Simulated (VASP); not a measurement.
# ScIn in VASP: notebook, part 3 of 3

VASP 6.6.1.

## (6) Work function, PBE

INCAR reads:

```
PREC     = Accurate       # precision mode
ENCUT    = 520            # plane-wave cutoff, eV
EDIFF    = 1E-7           # SCF threshold, eV
ISMEAR   = -1             # smearing method
SIGMA    = 0.05           # smearing width, eV
LREAL    = False          # projectors in reciprocal space
LASPH    = True           # aspherical terms in the spheres
NELM     = 80             # most SCF steps
ALGO     = Normal         # electronic algorithm
ISIF     = 2              # what is computed and relaxed
LWAVE    = False          # write WAVECAR
LCHARG   = False          # write CHGCAR
LDIPOL   = True         
IDIPOL   = 3            
DIPOL    = 0.5 0.5 0.500
GGA      = PE             # functional
EFIELD   = 0.1          
LVHAR    = True         
LVACPOTAV= True
```

KPOINTS reads:

```
regular mesh
0
Gamma
  8 8 1
```

POSCAR reads:

```
ScIn
1.0
    3.1949435800      0.0000000000      0.0000000000
    0.0000000000      3.1949435800      0.0000000000
    0.0000000000      0.0000000000     25.9493383500
In Sc
3 3
Direct
    0.5000000000      0.5000000000      0.2890247103
    0.5000000000      0.5000000000      0.4578049421
    0.5000000000      0.5000000000      0.6265851738
    0.0000000000      0.0000000000      0.3734148262
    0.0000000000      0.0000000000      0.5421950579
    0.0000000000      0.0000000000      0.7109752897
```

Potentials or basis: VASP PAW PBE potentials, release 64 (In_d, Sc_sv).

The run is started by

```sh
$ cat potpaw_PBE.64/In_d/POTCAR potpaw_PBE.64/Sc_sv/POTCAR > POTCAR
$ mpirun -np 1 vasp_std > vasp.out
```

OUTCAR:

```text
PREC = Accurate
   ENCUT = 520
   EDIFF = 1E-7
   ISMEAR = -1
   LREAL = False
   LASPH = True
   NELM = 80
   ISIF = 2
   GGA = PE

 ion  position               nearest neighbor table
   1  0.500  0.500  0.289-   4 3.15   4 3.15   4 3.15   4 3.15
   2  0.500  0.500  0.458-   5 3.15   5 3.15   5 3.15   5 3.15   4 3.15   4 3.15   4 3.15   4 3.15

   3  0.500  0.500  0.627-   5 3.15   6 3.15   5 3.15   6 3.15   5 3.15   6 3.15   5 3.15   6 3.15

   4  0.000  0.000  0.373-   1 3.15   2 3.15   1 3.15   2 3.15   1 3.15   2 3.15   1 3.15   2 3.15

   5  0.000  0.000  0.542-   2 3.15   2 3.15   2 3.15   2 3.15   3 3.15   3 3.15   3 3.15   3 3.15

   6  0.000  0.000  0.711-   3 3.15   3 3.15   3 3.15   3 3.15

  LATTYP: Found a simple tetragonal cell.
 ALAT       =     3.1949435800
 C/A-ratio  =     8.1220020636

  Lattice vectors:

 A1 = (   3.1949435800,   0.0000000000,   0.0000000000)
 A2 = (   0.0000000000,   3.1949435800,   0.0000000000)
 A3 = (   0.0000000000,   0.0000000000,  25.9493383500)

Analysis of symmetry for initial positions (statically):
=====================================================================
 Subroutine PRICEL returns:
 Original cell was already a primitive cell.

 Routine SETGRP: Setting up the symmetry group for a
[... 181 lines left out ...]
      1     -48.4682      2.00000
      2     -48.1743      2.00000
      3     -48.1534      2.00000
      4     -27.2109      2.00000
      5     -26.9094      2.00000
      6     -26.9094      2.00000
[... 679 lines left out ...]
     42       2.9478      0.00000
     43       3.6107      0.00000

------------------------ aborting loop because EDIFF is reached ----------------------------------------

  FORCE on cell =-STRESS in cart. coord.  units (eV):
  Direction    XX          YY          ZZ          XY          YZ          ZX
  --------------------------------------------------------------------------------------
  -------------------------------------------------------------------------------------
  Total       -0.0615891     -0.0615891     -0.7884464      0.0000000      0.0000000      0.0000000
  in kB       -0.3725304     -0.3725304     -4.7690304      0.0000000      0.0000000      0.0000000
  external PRESSURE =      -1.8380304 kB  Pullay stress =       0.0000000 kB

 VOLUME and BASIS-vectors are now :
 -----------------------------------------------------------------------------
  energy-cutoff  :      520.00
  volume of cell :      264.88
      direct lattice vectors                 reciprocal lattice vectors
     3.194943580  0.000000000  0.000000000     0.312994573  0.000000000  0.000000000
     0.000000000  3.194943580  0.000000000     0.000000000  0.312994573  0.000000000
     0.000000000  0.000000000 25.949338350     0.000000000  0.000000000  0.038536628

 POSITION                                       TOTAL-FORCE (eV/Angst)
 -----------------------------------------------------------------------------------
      1.59747      1.59747      7.50000         0.000000     -0.000000      0.097527
      1.59747      1.59747     11.87974        -0.000000     -0.000000      0.012945
      1.59747      1.59747     16.25947        -0.000000     -0.000000      0.106984
      0.00000      0.00000      9.68987        -0.000000      0.000000     -0.094374
      0.00000      0.00000     14.06960        -0.000000      0.000000      0.035760
      0.00000      0.00000     18.44934        -0.000000     -0.000000     -0.158842
 -----------------------------------------------------------------------------------
    total drift:                                0.000000     -0.000000      0.000074

  FREE ENERGIE OF THE ION-ELECTRON SYSTEM (eV)
  ---------------------------------------------------
  free  energy   TOTEN  =       -27.2145308995 eV

  energy  without entropy=      -27.1506075014  energy(sigma->0) =      -27.18256920

 vacuum level on the upper side and lower side of the slab         5.009         6.125
```

OSZICAR:

```text
N       E                     dE             d eps       ncg     rms          rms(c)
DAV:   1     0.120537226719E+04    0.12054E+04   -0.33176E+04  1354   0.177E+03
DAV:   2     0.116757088539E+03   -0.10886E+04   -0.10787E+04  1586   0.667E+02
DAV:   3    -0.216046895070E+02   -0.13836E+03   -0.13667E+03  1757   0.314E+02
DAV:   4    -0.305097753582E+02   -0.89051E+01   -0.88310E+01  1916   0.790E+01
[... 24 lines left out ...]
DAV:  29    -0.272145289407E+02   -0.24289E-05   -0.10441E-07   942   0.196E-03    0.166E-03
DAV:  30    -0.272145301174E+02   -0.11767E-05   -0.73191E-08   844   0.168E-03    0.103E-03
DAV:  31    -0.272145307044E+02   -0.58698E-06   -0.67357E-08   860   0.992E-04    0.696E-04
DAV:  32    -0.272145308391E+02   -0.13477E-06   -0.17089E-08   852   0.876E-04    0.476E-04
DAV:  33    -0.272145308995E+02   -0.60407E-07   -0.89465E-09   804   0.578E-04
   1 F= -.27214531E+02 E0= -.27182569E+02  d E =-.639234E-01
```

stdout:

```text
POSCAR found type information on POSCAR InSc
 POSCAR found :  2 types and       6 ions
 scaLAPACK will be used
 LDA part: xc-table for (Slater+PW92), standard interpolation
 POSCAR, INCAR and KPOINTS ok, starting setup
 FFT: planning ... GRIDC
 FFT: planning ... GRID_SOFT
 FFT: planning ... GRID
 WAVECAR not read
 entering main loop
 -----------------------------------------------------------------------------
|                                                                             |
|           W    W    AA    RRRRR   N    N  II  N    N   GGGG   !!!           |
|           W    W   A  A   R    R  NN   N  II  NN   N  G    G  !!!           |
|           W    W  A    A  R    R  N N  N  II  N N  N  G       !!!           |
|           W WW W  AAAAAA  RRRRR   N  N N  II  N  N N  G  GGG   !            |
|           WW  WW  A    A  R   R   N   NN  II  N   NN  G    G                |
|           W    W  A    A  R    R  N    N  II  N    N   GGGG   !!!           |
|                                                                             |
|     Did not find any points to average over, which means that no vacuum     |
|     field-free region was found. Please increase the size of  your cell     |
|     in the dimension of the dipole correction to obtain accurate            |
|     workfunction values.                                                    |
|                                                                             |
 -----------------------------------------------------------------------------
```

Wall time 5.2 min (1 thread of Intel Xeon Platinum 8259CL at 2.50GHz (Skylake/Cascade Lake), shared host); peak memory 0.4 GiB.

Results:

| Property | Result |
| --- | --- |
| Free energy | -27.2145 eV |
| Largest force | 0.159 eV/Å |
| Band gap on the k mesh | none (metal or under the smearing width) |
| Work function of the upper face | 3.44 eV |
| Work function of the lower face | 4.56 eV |

Forces on the atoms (eV/Å):
```
In   0.000  0.000  0.098
In   0.000  0.000  0.013
In   0.000  0.000  0.107
Sc   0.000  0.000 -0.094
Sc   0.000  0.000  0.036
Sc   0.000  0.000 -0.159
```

Levels at points of the mesh, in eV from the Fermi level:
```
           k point  band 32  band 33  band 34  band 35  band 36  band 37  band 38  band 39  band 40  band 41
(0.00, 0.00, 0.00)    -3.09    -1.69    -0.17    -0.13    -0.10    -0.08     0.26     0.77     1.16     1.86
(0.50, 0.00, 0.00)    -3.24    -2.49    -1.33    -1.12    -0.42     0.01     0.18     0.19     0.31     1.73
(0.50, 0.50, 0.00)    -1.76    -1.34    -1.34    -0.63    -0.63    -0.35     0.88     0.91     1.00     1.00
```
